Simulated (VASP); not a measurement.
# AlSi15C16 (a cell with a defect) in VASP: further runs

The runs below take AlSi15C16 (a cell with a defect) through single point, relaxation of the atoms, with PBE.

Program: VASP 6.6.1. These are calculated values, not measurements. Logs are shortened: lines on timing, memory, paths and dates and some standing lists are left out, and cuts for length are marked.

### Step 1. The cell of the first run

The cell holds a defect, 32 atoms: a = 6.188 Å, b = 6.188 Å, c = 10.129 Å, α = 90.00°, β = 90.00°, γ = 120.00°.

### Step 2. Single point, PBE

File INCAR:

```
PREC = Accurate ; ENCUT = 520
EDIFF = 1E-6 ; ISMEAR = -1
SIGMA = 0.01 ; LREAL = Auto
LASPH = True ; NELM = 120
ALGO = Normal ; ISIF = 2
LWAVE = False ; LCHARG = False
GGA = PE ; NBANDS = 86
NELECT = 126.0 ; GGA_COMPAT = False
```

File KPOINTS:

```
Automatic mesh
0
Gamma
  2 2 2
  0.5 0.5 0.5
```

File POSCAR:

```
AlSi15C16
1.0
    6.1879230256      0.0000000581      0.0000000000
   -3.0939615631      5.3588985078      0.0000000000
    0.0000000000      0.0000000000     10.1287833594
Si Al C
15 1 16
Direct
    0.3349279118      0.1638770529      0.9379171397
    0.0034383967     -0.0052160203      0.6878994251
   -0.0035978180      0.0058912084      0.1877284761
    0.3357569842      0.6650479315      0.9385475043
    0.1598920668      0.8380412116      0.4394078177
    0.0046822699      0.4933529071      0.6885625306
   -0.0029964144      0.5085566351      0.1888291018
    0.8343046771      0.1637325361      0.9383061059
    0.6594562667      0.3347263743      0.4381948216
    0.5029388578     -0.0039074463      0.6881791165
    0.4968050466      0.0053221566      0.1885722233
    0.8373297088      0.6651364522      0.9387954203
    0.6648306040      0.8354033408      0.4394969791
    0.5064221362      0.4961757678      0.6877998466
    0.4996372788      0.5087449484      0.1882840046
    0.1637945800      0.3349531256      0.4380147208
    0.3374755737      0.1624057358      0.7498587305
    0.1627086850      0.3430396318      0.2390964909
   -0.0101833806     -0.0044498959      0.5031607709
    0.0013784561     -0.0013698182     -0.0004051392
    0.3384209501      0.6622444821      0.7497451918
    0.1624556374      0.8416777212      0.2500721207
   -0.0133411729      0.5115729297      0.5028712627
    0.0014348233      0.4986277868     -0.0002468832
    0.8365278076      0.1607472225      0.7500793068
    0.6621133865      0.3403705853      0.2495066714
    0.4944987823      0.0026592144      0.5010324811
    0.5008204952     -0.0015070286      0.0007507763
    0.8390750461      0.6612698934      0.7512677962
    0.6635940758      0.8410273823      0.2501598627
    0.5068977872      0.5109331293      0.5039708744
    0.5020620752      0.4989419029     -0.0013071638
```

Potentials or basis: VASP PAW PBE potentials, release 64 (Si, Al, C).

On the command line:

```console
> cat potpaw_PBE.64/Si/POTCAR potpaw_PBE.64/Al/POTCAR potpaw_PBE.64/C/POTCAR > POTCAR
> mpirun -np 1 vasp_std > vasp.out
```

OUTCAR:

```text
PREC = Accurate
   ENCUT = 520
   EDIFF = 1E-6
   ISMEAR = -1
   LREAL = Auto
   LASPH = True
   NELM = 120
   ISIF = 2
   GGA = PE
   NELECT = 126.0

 ion  position               nearest neighbor table
   1  0.335  0.164  0.938-  28 1.89  20 1.89  32 1.90  17 1.90  11 3.07  12 3.08   4 3.09   8 3.09
                             2 3.09  14 3.10   8 3.10   4 3.10  10 3.10  12 3.11   3 3.11  15 3.14
   2  0.003  0.995  0.688-  19 1.87  25 1.89  17 1.90  29 1.90   5 3.03  14 3.08   6 3.08  10 3.09
                             1 3.09  12 3.09  10 3.10  13 3.10   6 3.11  14 3.11   8 3.12  16 3.12
   3  0.996  0.006  0.188-  22 1.88  18 1.88  30 1.89  20 1.91   8 3.05  15 3.08   7 3.08  16 3.09
                            11 3.09  11 3.10   5 3.11  13 3.11   7 3.11  15 3.11  12 3.11   1 3.11
   4  0.336  0.665  0.939-  32 1.88  28 1.89  24 1.90  21 1.91  15 3.06  12 3.08   8 3.09   1 3.09
                             6 3.09  10 3.09   1 3.10   8 3.10  12 3.10   7 3.12  11 3.12  14 3.12
   5  0.160  0.838  0.439-  23 1.86  19 1.87  27 1.90  22 1.92   2 3.03  13 3.06  16 3.06   9 3.08
                             7 3.09   9 3.11   3 3.11  11 3.12  10 3.12  16 3.13   6 3.13  13 3.13
   6  0.005  0.493  0.689-  25 1.89  23 1.89  21 1.89  29 1.90  16 3.06   2 3.08   8 3.09  10 3.09
                            14 3.09   4 3.09  14 3.10  10 3.10   2 3.11  12 3.12   5 3.13   9 3.14
   7  0.997  0.509  0.189-  18 1.85  22 1.89  26 1.90  24 1.92  12 3.05  15 3.08   3 3.08  11 3.08
                             5 3.09  11 3.10   9 3.11   3 3.11  15 3.11  16 3.11   4 3.12   8 3.14
   8  0.834  0.164  0.938-  20 1.89  28 1.90  24 1.90  25 1.91   3 3.05   4 3.09   6 3.09   1 3.09
                            12 3.09  10 3.09  12 3.09   1 3.10   4 3.10  11 3.11   2 3.12   7 3.14
   9  0.659  0.335  0.438-  23 1.87  31 1.89  27 1.89  26 1.91  14 3.04  16 3.07  13 3.08   5 3.08
[... 17 lines left out ...]
  19  0.990  0.996  0.503-  13 1.86   5 1.87   2 1.87  16 1.94
  20  0.001  0.999  1.000-   8 1.89  12 1.89   1 1.89   3 1.91
  21  0.338  0.662  0.750-   6 1.89  10 1.89  14 1.90   4 1.91
  22  0.162  0.842  0.250-   3 1.88   7 1.89  11 1.90   5 1.92
[... 8 lines left out ...]
  31  0.507  0.511  0.504-  13 1.86  14 1.86   9 1.89  16 1.96
  32  0.502  0.499  0.999-   4 1.88  12 1.90   1 1.90  15 1.92

  LATTYP: Found a hexagonal cell.
 ALAT       =     6.1879230256
 C/A-ratio  =     1.6368631797

  Lattice vectors:

 A1 = (   6.1879230256,   0.0000000581,   0.0000000000)
 A2 = (  -3.0939615631,   5.3588985078,   0.0000000000)
 A3 = (   0.0000000000,   0.0000000000,  10.1287833594)

Analysis of symmetry for initial positions (statically):
=====================================================================
 Subroutine PRICEL returns:
 Original cell was already a primitive cell.

 Routine SETGRP: Setting up the symmetry group for a
 hexagonal supercell.

 Subroutine GETGRP returns: Found  1 space group operations
[... 175 lines left out ...]
   NELECT =     126.0000    total number of electrons
   NUPDOWN=      -1.0000    fix difference up-down
   EMIN   =  10.00;   EMAX   =-10.00  energy-range for DOS
   EFERMI =   0.00;   METHOD = LEGACY
   ISMEAR =    -1;   SIGMA  =   0.01  broadening in eV -4-tet -1-fermi 0-gaus
   EFERMI_NEDOS =   21; number of points for ismear=-14 and -15
   IALGO  =     38    algorithm
   IMIX   =      4    mixing-type and parameters
     AMIX     =   0.40;   BMIX     =  1.00
     AMIX_MAG =   1.60;   BMIX_MAG =  1.00
  volume/ion in A,a.u.               =      10.50        70.83
  Fermi-wavevector in a.u.,A,eV,Ry     =   1.180699  2.231197 18.967196  1.394050
  Thomas-Fermi vector in A             =   2.316986
   LORBIT       =      0    0 simple, 1 ext, 2 COOP (PROOUT), +10 PAW based schemes
   GGA     = PE    functional components
   LHFCALC =     F    Hartree Fock is set to
   AEXX    =    0.0000 exact exchange contribution
   IVDW    =     0    specifies the selected vdW correction
   LEPSILON=     F    determine dielectric tensor
   LRPA    =     F    only Hartree local field effects (RPA)
 non-spin polarized calculation
  energy-cutoff  :      520.00
  volume of cell :      335.88
 maximum number of plane-waves:      9064
 NGX is ok and might be reduce to    48
   NGX = 23   NGY = 23   NGZ = 37

 number of electron     126.0000001 magnetization

 Free energy of the ion-electron system (eV)
  ---------------------------------------------------
  ext. energy  EPLUGINS =         0.00000000
  ---------------------------------------------------
  free energy    TOTEN  =      -245.41473565 eV

  energy without entropy =     -245.40973259  energy(sigma->0) =     -245.41223412

 E-fermi :   7.6038     XC(G=0): -11.2445

 val. band max:        7.6013381577   @ k =   0.0000   0.2500   0.2500
 cond. band min:       7.6050204128   @ k =  -0.2500   0.0000   0.2500
 fundamental gap:      0.0036822551
 Fermi energy:         7.6037532315

 k-point     1 :       0.2500    0.2500    0.2500
  band No.  band energies     occupation
      1      -6.5257      2.00000
      2      -5.9396      2.00000
      3      -5.5766      2.00000
      4      -5.4471      2.00000
      5      -5.0207      2.00000
      6      -4.9105      2.00000
[... 925 lines left out ...]
     74      13.0856      0.00000
     75      13.2484      0.00000
 [bands above 75 left out]

------------------------ aborting loop because EDIFF is reached ----------------------------------------

  FORCE on cell =-STRESS in cart. coord.  units (eV):
  Direction    XX          YY          ZZ          XY          YZ          ZX
  --------------------------------------------------------------------------------------
  -------------------------------------------------------------------------------------
  Total       -5.0800250     -5.9468421     -8.7671596     -1.1010644     -0.6418637      1.1703342
  in kB      -24.2325275    -28.3673828    -41.8207461     -5.2522521     -3.0617920      5.5826804
  external PRESSURE =     -31.4735521 kB  Pullay stress =       0.0000000 kB

 VOLUME and BASIS-vectors are now :
 -----------------------------------------------------------------------------
  energy-cutoff  :      520.00
  volume of cell :      335.88
      direct lattice vectors                 reciprocal lattice vectors
     6.187923026  0.000000058  0.000000000     0.161605112  0.093302757  0.000000000
    -3.093961563  5.358898508  0.000000000    -0.000000002  0.186605511  0.000000000
     0.000000000  0.000000000 10.128783359     0.000000000  0.000000000  0.098728541

 POSITION                                       TOTAL-FORCE (eV/Angst)
 -----------------------------------------------------------------------------------
      1.56548      0.87820      9.49996        -0.068162      0.166371      0.047512
     -3.05655      5.33095      6.96758        -0.091934      0.030391      0.052797
      6.14743      0.03157      1.90146        -0.010329      0.222902     -0.048193
      0.02001      3.56392      9.50634        -0.076032      0.007397     -0.072883
     -1.60347      4.49098      4.45067         0.203029     -0.044564     -0.320276
     -1.49744      2.64383      6.97430        -0.220301      0.233707     -0.172009
[... 24 lines left out ...]
      1.55584      2.73804      5.10461         0.464935     -0.201656      0.086815
      1.56301      2.67378     10.11554         0.107130      0.060764      0.154508
 -----------------------------------------------------------------------------------
    total drift:                               -0.031431      0.025294     -0.002459

  FREE ENERGIE OF THE ION-ELECTRON SYSTEM (eV)
  ---------------------------------------------------
  free  energy   TOTEN  =      -245.4147356500 eV

  energy  without entropy=     -245.4097325938  energy(sigma->0) =     -245.41223412
```

stdout:

```text
POSCAR found type information on POSCAR SiAlC
 POSCAR found :  3 types and      32 ions
 scaLAPACK will be used
 LDA part: xc-table for (Slater+PW92), standard interpolation
 POSCAR, INCAR and KPOINTS ok, starting setup
 FFT: planning ... GRIDC
 FFT: planning ... GRID_SOFT
 FFT: planning ... GRID
 WAVECAR not read
 entering main loop
 the old and the new charge density differ
 old charge density:   127.00000 new  126.00000
    0.336E+01
```

Wall time 16 min (1 thread of Oxide Virtual Turin-like, shared host); peak memory 0.51 GiB.

What came out:

* Free energy: -245.4147 eV
* Largest force: 0.710 eV/Å

Forces on the atoms (eV/Å):
```
Si  -0.068  0.166  0.048
Si  -0.092  0.030  0.053
Si  -0.010  0.223 -0.048
Si  -0.076  0.007 -0.073
Si   0.203 -0.045 -0.320
Si  -0.220  0.234 -0.172
Si  -0.039 -0.124 -0.181
Si  -0.077  0.113  0.042
Si   0.094  0.222 -0.133
Si  -0.056 -0.002 -0.044
Si  -0.078  0.077 -0.029
Si  -0.248 -0.019 -0.051
Si  -0.391  0.200 -0.339
Si  -0.203  0.098  0.168
Si  -0.233 -0.224 -0.250
Al  -0.312  0.406 -0.492
C   -0.143  0.053  0.023
C    0.397 -0.278  0.241
C    0.301 -0.496  0.378
C   -0.008 -0.047 -0.029
C   -0.118  0.063  0.085
C    0.203 -0.113  0.125
C    0.243 -0.229  0.278
C   -0.017  0.032  0.026
C   -0.126  0.059  0.047
C    0.208 -0.151  0.128
C    0.218 -0.139  0.001
C    0.021  0.015  0.028
C   -0.148  0.135  0.097
C    0.207 -0.124  0.152
C    0.465 -0.202  0.087
C    0.107  0.061  0.155
```

Caveat: the k points lie up to 0.59 Å⁻¹ apart; the cell carries a net charge on a neutralising background, which shifts energy and pressure; the cell is charged against a uniform background, so pressure and absolute levels hang on convention.

(Part 1 of 3 ends here.)
